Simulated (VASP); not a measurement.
# LuHg (Pm-3m) in VASP: further runs

LuHg is run at these levels: LDA; tasks: electric field gradients.

Program: VASP 6.6.1. These are calculated values, not measurements. Logs are shortened: lines on timing, memory, paths and dates and some standing lists are left out, and cuts for length are marked.

### 1 The cell of the first run

It takes space group Pm-3m (No. 221, cubic). The conventional cell has a = 3.631 Å, b = 3.631 Å, c = 3.631 Å, α = 90.00°, β = 90.00°, γ = 90.00°. Lu (site symmetry m-3m) has 8 Hg at 3.14 Å and 6 Lu at 3.63 Å within 4.1 Å. Hg (site symmetry m-3m) has 8 Lu at 3.14 Å and 6 Hg at 3.63 Å within 4.1 Å.

### 2 Electric field gradients, LDA (23.93 Å³/atom)

INCAR reads:

```
SYSTEM = LuHg
PREC     = Accurate       ! precision mode
ENCUT    = 520            ! plane-wave cutoff, eV
EDIFF    = 1E-8           ! SCF threshold, eV
ISMEAR   = -1             ! smearing method
SIGMA    = 0.05           ! smearing width, eV
LREAL    = .False.        ! projectors in reciprocal space
LASPH    = .True.         ! aspherical terms in the spheres
NELM     = 60             ! most SCF steps
ALGO     = Normal         ! electronic algorithm
ISIF     = 2              ! what is computed and relaxed
LWAVE    = .False.        ! write WAVECAR
LCHARG   = .False.        ! write CHGCAR
GGA      = CA             ! functional
LEFG     = .True.       
NBANDS   = 26             ! bands
```

KPOINTS reads:

```
regular mesh
0
Gamma
  10 10 10
  0 0 0
```

POSCAR reads:

```
LuHg
1.0
    3.6308881134      0.0000000000      0.0000000000
    0.0000000000      3.6308881134      0.0000000000
    0.0000000000      0.0000000000      3.6308881134
Lu Hg
1 1
Direct
    0.5000000000      0.5000000000      0.5000000000
    0.0000000000      0.0000000000      0.0000000000
```

Potentials or basis: VASP PAW PBE potentials, release 64 (Lu, Hg).

Command:

```
$ cat potpaw_PBE.64/Lu/POTCAR potpaw_PBE.64/Hg/POTCAR > POTCAR
$ mpirun -np 1 vasp_std > vasp.out
```

OUTCAR:

```text
SYSTEM = LuHg
   PREC = Accurate
   ENCUT = 520
   EDIFF = 1E-8
   ISMEAR = -1
   LREAL = .False.
   LASPH = .True.
   NELM = 60
   ISIF = 2
   GGA = CA

 ion  position               nearest neighbor table
   1  0.500  0.500  0.500-   2 3.14   2 3.14   2 3.14   2 3.14   2 3.14   2 3.14   2 3.14   2 3.14

   2  0.000  0.000  0.000-   1 3.14   1 3.14   1 3.14   1 3.14   1 3.14   1 3.14   1 3.14   1 3.14

  LATTYP: Found a simple cubic cell.
 ALAT       =     3.6308881134

  Lattice vectors:

 A1 = (   3.6308881134,   0.0000000000,   0.0000000000)
 A2 = (   0.0000000000,   3.6308881134,   0.0000000000)
 A3 = (   0.0000000000,   0.0000000000,   3.6308881134)

Analysis of symmetry for initial positions (statically):
=====================================================================
 Subroutine PRICEL returns:
 Original cell was already a primitive cell.

 Routine SETGRP: Setting up the symmetry group for a
 simple cubic supercell.

 Subroutine GETGRP returns: Found 48 space group operations
 (whereof 48 operations were pure point group operations)
 out of a pool of 48 trial point group operations.

The static configuration has the point symmetry O_h .

Analysis of symmetry for dynamics (positions and initial velocities):
=====================================================================
 Subroutine PRICEL returns:
 Original cell was already a primitive cell.

 Routine SETGRP: Setting up the symmetry group for a
 simple cubic supercell.

 Subroutine GETGRP returns: Found 48 space group operations
 (whereof 48 operations were pure point group operations)
 out of a pool of 48 trial point group operations.

The dynamic configuration has the point symmetry O_h .

 Subroutine INISYM returns: Found 48 space group operations
 (whereof 48 operations are pure point group operations),
 and found     1 'primitive' translations

----------------------------------------------------------------------------------------

                                     Primitive cell

  volume of cell :      47.8673

  direct lattice vectors                    reciprocal lattice vectors
     3.630888113  0.000000000  0.000000000     0.275414711  0.000000000  0.000000000
     0.000000000  3.630888113  0.000000000     0.000000000  0.275414711  0.000000000
     0.000000000  0.000000000  3.630888113     0.000000000  0.000000000  0.275414711

  length of vectors
     3.630888113  3.630888113  3.630888113     0.275414711  0.275414711  0.275414711

  position of ions in fractional coordinates (direct lattice)
     0.500000000  0.500000000  0.500000000
     0.000000000  0.000000000  0.000000000

  ion indices of the primitive-cell ions
   primitive index   ion index
                 1           1
                 2           2

----------------------------------------------------------------------------------------

 KPOINTS: regular mesh

Automatic generation of k-mesh.
 Grid dimensions read from file:
 generate k-points for:   10   10   10

 Generating k-lattice:

  Cartesian coordinates                     Fractional coordinates (reciprocal lattice)
     0.027541471  0.000000000  0.000000000     0.100000000  0.000000000  0.000000000
     0.000000000  0.027541471  0.000000000     0.000000000  0.100000000  0.000000000
     0.000000000  0.000000000  0.027541471     0.000000000  0.000000000  0.100000000

  Length of vectors
     0.027541471  0.027541471  0.027541471

  Shift w.r.t. Gamma in fractional coordinates (k-lattice)
     0.000000000  0.000000000  0.000000000

 Subroutine IBZKPT returns following result:
 ===========================================

 Found     56 irreducible k-points:

 Following reciprocal coordinates:
            Coordinates               Weight
  0.000000  0.000000  0.000000      1.000000
  0.100000  0.000000  0.000000      6.000000
  0.200000  0.000000  0.000000      6.000000
  0.300000  0.000000  0.000000      6.000000
  0.400000  0.000000  0.000000      6.000000
  0.500000  0.000000  0.000000      3.000000
[... 16 lines left out ...]
  0.200000  0.100000  0.100000     24.000000
  0.300000  0.100000  0.100000     24.000000
 [... further k-points ...]
   k-points           NKPTS =     56   k-points in BZ     NKDIM =     56   number of bands    NBANDS=     26
   number of dos      NEDOS =    301   number of ions     NIONS =      2
   total plane-waves  NPLWV =  21952
   dimension x,y,z NGX =    28 NGY =   28 NGZ =   28
   dimension x,y,z NGXF=    56 NGYF=   56 NGZF=   56
   ions per type =               1   1
   NGX,Y,Z   is equivalent  to a cutoff of  12.82, 12.82, 12.82 a.u.
   NGXF,Y,Z  is equivalent  to a cutoff of  25.64, 25.64, 25.64 a.u.
 SYSTEM =  LuHg
   PREC   = accura    normal or accurate (medium, high low for compatibility)
   ISTART =      0    job   : 0-new  1-cont  2-samecut
   ICHARG =      2    charge: 1-file 2-atom 10-const
   ISPIN  =      1    spin polarized calculation?
   LNONCOLLINEAR =      F non collinear calculations
   LSORBIT =      F    spin-orbit coupling
   LASPH  =      T    aspherical Exc in radial PAW
   ENCUT  =  520.0 eV  38.22 Ry    6.18 a.u.   6.75  6.75  6.75*2*pi/ulx,y,z
   NELM   =     60;   NELMIN=  2; NELMDL= -5     # of ELM steps
   EDIFF  = 0.1E-07   stopping-criterion for ELM
   LREAL  =      F    real-space projection
   EDIFFG = 0.1E-06   stopping-criterion for IOM
   NSW    =      0    number of steps for IOM
   IBRION =     -1    ionic relax: 0-MD 1-quasi-New 2-CG
   NFREE  =      0    steps in history (QN), initial steepest desc. (CG)
   ISIF   =      2    stress and relaxation
   ISYM   =      2    0-nonsym 1-usesym 2-fastsym
   POTIM  = 0.5000    time-step for ionic-motion
   TEBEG  =    0.0;   TEEND  =   0.0 temperature during run
   PSTRESS=    0.0 pullay stress
   NELECT =      37.0000    total number of electrons
   NUPDOWN=      -1.0000    fix difference up-down
   EMIN   =  10.00;   EMAX   =-10.00  energy-range for DOS
   EFERMI =   0.00;   METHOD = LEGACY
   ISMEAR =    -1;   SIGMA  =   0.05  broadening in eV -4-tet -1-fermi 0-gaus
   EFERMI_NEDOS =   21; number of points for ismear=-14 and -15
   IALGO  =     38    algorithm
   IMIX   =      4    mixing-type and parameters
     AMIX     =   0.40;   BMIX     =  1.00
     AMIX_MAG =   1.60;   BMIX_MAG =  1.00
  volume/ion in A,a.u.               =      23.93       161.51
  Fermi-wavevector in a.u.,A,eV,Ry     =   1.502436  2.839192 30.712605  2.257313
  Thomas-Fermi vector in A             =   2.613676
   LORBIT       =      0    0 simple, 1 ext, 2 COOP (PROOUT), +10 PAW based schemes
   GGA     = CA    functional components
   LHFCALC =     F    Hartree Fock is set to
   AEXX    =    0.0000 exact exchange contribution
   IVDW    =     0    specifies the selected vdW correction
   LEPSILON=     F    determine dielectric tensor
   LRPA    =     F    only Hartree local field effects (RPA)
 non-spin polarized calculation
  energy-cutoff  :      520.00
  volume of cell :       47.87
 maximum number of plane-waves:      1328
 NGX is ok and might be reduce to    28
   NGX = 13   NGY = 13   NGZ = 13

 number of electron      36.9999994 magnetization

 Free energy of the ion-electron system (eV)
  ---------------------------------------------------
  ext. energy  EPLUGINS =         0.00000000
  ---------------------------------------------------
  free energy    TOTEN  =        -7.27355831 eV

  energy without entropy =       -7.26208835  energy(sigma->0) =       -7.26782333

 E-fermi :   3.2179     XC(G=0): -11.5916

 val. band max:        3.0987270020   @ k =   0.5000   0.3000   0.1000
 cond. band min:       3.2264970638   @ k =   0.2000   0.2000   0.0000
 fundamental gap:      0.1277700618
 Fermi energy:         3.2178869945

 k-point     1 :       0.0000    0.0000    0.0000
  band No.  band energies     occupation
      1     -53.4272      2.00000
      2     -24.2018      2.00000
      3     -24.2018      2.00000
      4     -24.2018      2.00000
      5      -5.4941      2.00000
      6      -4.7089      2.00000
[... 18 lines left out ...]
     25       7.6688      0.00000
     26      10.0888      0.00000

 k-point     2 :       0.1000    0.0000    0.0000
  band No.  band energies     occupation
      1     -53.4267      2.00000
      2     -24.2190      2.00000
      3     -24.2007      2.00000
      4     -24.2007      2.00000
      5      -5.3442      2.00000
      6      -4.6951      2.00000
[... 630 lines left out ...]
 k-point    24 :       0.3000    0.1000    0.1000
  band No.  band energies     occupation
      1     -53.4229      2.00000
      2     -24.3139      2.00000
      3     -24.2088      2.00000
      4     -24.2081      2.00000
      5      -4.5402      2.00000
      6      -4.4908      2.00000
[... 18 lines left out ...]
     25      11.3543      0.00000
     26      14.0287      0.00000

 [... further k-points ...]

------------------------ aborting loop because EDIFF is reached ----------------------------------------

  FORCE on cell =-STRESS in cart. coord.  units (eV):
  Direction    XX          YY          ZZ          XY          YZ          ZX
  --------------------------------------------------------------------------------------
  -------------------------------------------------------------------------------------
  Total       -1.4961030     -1.4961030     -1.4961030      0.0000000      0.0000000      0.0000000
  in kB      -50.0764429    -50.0764429    -50.0764429      0.0000000      0.0000000      0.0000000
  external PRESSURE =     -50.0764429 kB  Pullay stress =       0.0000000 kB

 VOLUME and BASIS-vectors are now :
 -----------------------------------------------------------------------------
  energy-cutoff  :      520.00
  volume of cell :       47.87
      direct lattice vectors                 reciprocal lattice vectors
     3.630888113  0.000000000  0.000000000     0.275414711  0.000000000  0.000000000
     0.000000000  3.630888113  0.000000000     0.000000000  0.275414711  0.000000000
     0.000000000  0.000000000  3.630888113     0.000000000  0.000000000  0.275414711

 POSITION                                       TOTAL-FORCE (eV/Angst)
 -----------------------------------------------------------------------------------
      1.81544      1.81544      1.81544         0.000000      0.000000      0.000000
      0.00000      0.00000      0.00000         0.000000      0.000000      0.000000
 -----------------------------------------------------------------------------------
    total drift:                                0.000000      0.000000      0.000000

  FREE ENERGIE OF THE ION-ELECTRON SYSTEM (eV)
  ---------------------------------------------------
  free  energy   TOTEN  =        -7.2735583059 eV

  energy  without entropy=       -7.2620883534  energy(sigma->0) =       -7.26782333

 Electric field gradients (V/A^2)
---------------------------------------------------------------------
 ion       V_xx      V_yy      V_zz      V_xy      V_xz      V_yz
---------------------------------------------------------------------
   1      -0.000    -0.000     0.000     0.000    -0.000     0.000
   2      -0.000    -0.000    -0.000     0.000    -0.000    -0.000
---------------------------------------------------------------------

 Electric field gradients after diagonalization (V/A^2)
 (convention: |V_zz| > |V_xx| > |V_yy|)
----------------------------------------------------------------------
 ion       V_xx      V_yy      V_zz     asymmetry (V_yy - V_xx)/ V_zz
----------------------------------------------------------------------
   1      -0.000     0.000    -0.000      -1.073
   2      -0.000    -0.000    -0.000      -0.258
----------------------------------------------------------------------

           NMR quadrupolar parameters

 Cq : quadrupolar parameter    Cq=e*Q*V_zz/h
 eta: asymmetry parameters     (V_yy - V_xx)/ V_zz
 Q  : nuclear electric quadrupole moment in mb (millibarn)
----------------------------------------------------------------------
 ion       Cq(MHz)       eta       Q (mb)
----------------------------------------------------------------------
   1      -0.000      -1.073       1.000
   2      -0.000      -0.258       1.000
----------------------------------------------------------------------
```

Wall time 93 s (1 thread of AMD EPYC 7R13, shared host); peak memory 0.17 GiB.

Results:

```
Free energy                             : -7.2736 eV
Pressure                                : -5.0 GPa
Band gap on the k mesh                  : zero (an odd number of electrons rules out a gap without spin polarisation)
Largest electric field gradient by atom : under 0.05 V/Å² on every atom
```

Caveat: the cell stands under tension; the PAW data sets were made with another functional, which shifts forces and pressure a little; spin-orbit coupling is left out, which moves the levels of the heavy elements.

### 3 Electric field gradients, LDA (24.40 Å³/atom)

This run uses another cell than the first one, of 24.40 Å³/atom.

INCAR reads:

```
PREC = Accurate
ENCUT = 520
EDIFF = 1E-8
ISMEAR = -1
SIGMA = 0.05
LREAL = False
LASPH = True
NELM = 60
ALGO = Normal
ISIF = 2
LWAVE = False
LCHARG = False
GGA = CA
LEFG = True
NBANDS = 26
```

KPOINTS reads:

```
Automatic mesh
0
Gamma
  10 10 10
```

POSCAR reads:

```
LuHg
1.0
    3.6544659696      0.0000000000      0.0000000000
    0.0000000000      3.6544659696      0.0000000000
    0.0000000000      0.0000000000      3.6544659696
Lu Hg
1 1
Direct
    0.5000000000      0.5000000000      0.5000000000
    0.0000000000      0.0000000000      0.0000000000
```

Potentials or basis: VASP PAW PBE potentials, release 64 (Lu, Hg).

Command:

```
$ cat potpaw_PBE.64/Lu/POTCAR potpaw_PBE.64/Hg/POTCAR > POTCAR
$ mpirun -np 1 vasp_std > vasp.out
```

OUTCAR:

```text
PREC = Accurate
   ENCUT = 520
   EDIFF = 1E-8
   ISMEAR = -1
   LREAL = False
   LASPH = True
   NELM = 60
   ISIF = 2
   GGA = CA

 ion  position               nearest neighbor table
   1  0.500  0.500  0.500-   2 3.16   2 3.16   2 3.16   2 3.16   2 3.16   2 3.16   2 3.16   2 3.16

   2  0.000  0.000  0.000-   1 3.16   1 3.16   1 3.16   1 3.16   1 3.16   1 3.16   1 3.16   1 3.16

  LATTYP: Found a simple cubic cell.
 ALAT       =     3.6544659696

  Lattice vectors:

 A1 = (   3.6544659696,   0.0000000000,   0.0000000000)
 A2 = (   0.0000000000,   3.6544659696,   0.0000000000)
 A3 = (   0.0000000000,   0.0000000000,   3.6544659696)

Analysis of symmetry for initial positions (statically):
=====================================================================
 Subroutine PRICEL returns:
 Original cell was already a primitive cell.

[... 886 lines left out ...]
  energy-cutoff  :      520.00
  volume of cell :       48.81
      direct lattice vectors                 reciprocal lattice vectors
     3.654465970  0.000000000  0.000000000     0.273637792  0.000000000  0.000000000
     0.000000000  3.654465970  0.000000000     0.000000000  0.273637792  0.000000000
     0.000000000  0.000000000  3.654465970     0.000000000  0.000000000  0.273637792

 POSITION                                       TOTAL-FORCE (eV/Angst)
 -----------------------------------------------------------------------------------
      1.82723      1.82723      1.82723         0.000000      0.000000      0.000000
      0.00000      0.00000      0.00000         0.000000      0.000000      0.000000
 -----------------------------------------------------------------------------------
    total drift:                                0.000000      0.000000      0.000000

  FREE ENERGIE OF THE ION-ELECTRON SYSTEM (eV)
  ---------------------------------------------------
  free  energy   TOTEN  =        -7.2409880301 eV

  energy  without entropy=       -7.2296548365  energy(sigma->0) =       -7.23532143

 Electric field gradients (V/A^2)
---------------------------------------------------------------------
 ion       V_xx      V_yy      V_zz      V_xy      V_xz      V_yz
---------------------------------------------------------------------
   1       0.000     0.000    -0.000     0.000     0.000    -0.000
   2       0.000     0.000     0.000    -0.000    -0.000    -0.000
---------------------------------------------------------------------

 Electric field gradients after diagonalization (V/A^2)
 (convention: |V_zz| > |V_xx| > |V_yy|)
----------------------------------------------------------------------
 ion       V_xx      V_yy      V_zz     asymmetry (V_yy - V_xx)/ V_zz
----------------------------------------------------------------------
   1       0.000    -0.000     0.000      -0.990
   2       0.000     0.000     0.000      -0.025
----------------------------------------------------------------------

           NMR quadrupolar parameters

 Cq : quadrupolar parameter    Cq=e*Q*V_zz/h
 eta: asymmetry parameters     (V_yy - V_xx)/ V_zz
 Q  : nuclear electric quadrupole moment in mb (millibarn)
----------------------------------------------------------------------
 ion       Cq(MHz)       eta       Q (mb)
----------------------------------------------------------------------
   1       0.000      -0.990       1.000
   2       0.000      -0.025       1.000
----------------------------------------------------------------------
```

Run time: 89 s. Hardware: 1 thread of AMD EPYC 7R13, shared host; peak memory 0.18 GiB.

What came out:

```yaml
Free_energy: -7.2410 eV
Pressure: -6.2 GPa
Band_gap_on_the_k_mesh: zero (an odd number of electrons rules out a gap without spin polarisation)
Largest_electric_field_gradient_by_atom: under 0.05 V/Å² on every atom
```

Caveat: the cell stands under tension; the PAW data sets were made with another functional, which shifts forces and pressure a little; spin-orbit coupling is left out, which moves the levels of the heavy elements.

(Continued in part 2 of 2.)

The gap in the log of VASP goes by the Fermi energy; the results here count the filled bands.